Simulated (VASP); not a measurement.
A run of VASP 6.6.1:

INCAR

```
  ALGO = Normal
  EDIFF = 1E-7
  ENCUT = 520
  GGA = PE
  ISIF = 2
  ISMEAR = -1
  ISPIN = 2
  LASPH = True
  LCHARG = False
  LMAXMIX = 6
  LORBIT = 11
  LREAL = False
  LWAVE = False
  MAGMOM = 7 0
  NBANDS = 26
  NELM = 100
  PREC = Accurate
  SIGMA = 0.05
```

Contents of KPOINTS:

```
k-points
0
Gamma
  7 7 7
```

The input POSCAR:

```
GdZn
1.0
    3.6180000000      0.0000000000      0.0000000000
    0.0000000000      3.6180000000      0.0000000000
    0.0000000000      0.0000000000      3.6180000000
Gd Zn
1 1
Direct
    0.0000000000      0.0000000000      0.0000000000
    0.5000000000      0.5000000000      0.5000000000
```

Potentials or basis: VASP PAW PBE potentials, release 64 (Gd, Zn).

Launch:

```sh
$ cat potpaw_PBE.64/Gd/POTCAR potpaw_PBE.64/Zn/POTCAR > POTCAR
$ mpirun -np 1 vasp_std > vasp.out
```

Hardware: 1 thread of Intel(R) Xeon(R) Platinum 8559C (Emerald Rapids), with other jobs on the host.

Problem. Estimate the wall time of this run.

Solution. It took 82 s on 1 thread of Intel(R) Xeon(R) Platinum 8559C (Emerald Rapids), with other jobs on the host, peak memory 0.2 GiB. Counts: scf iterations 33, k points 20.
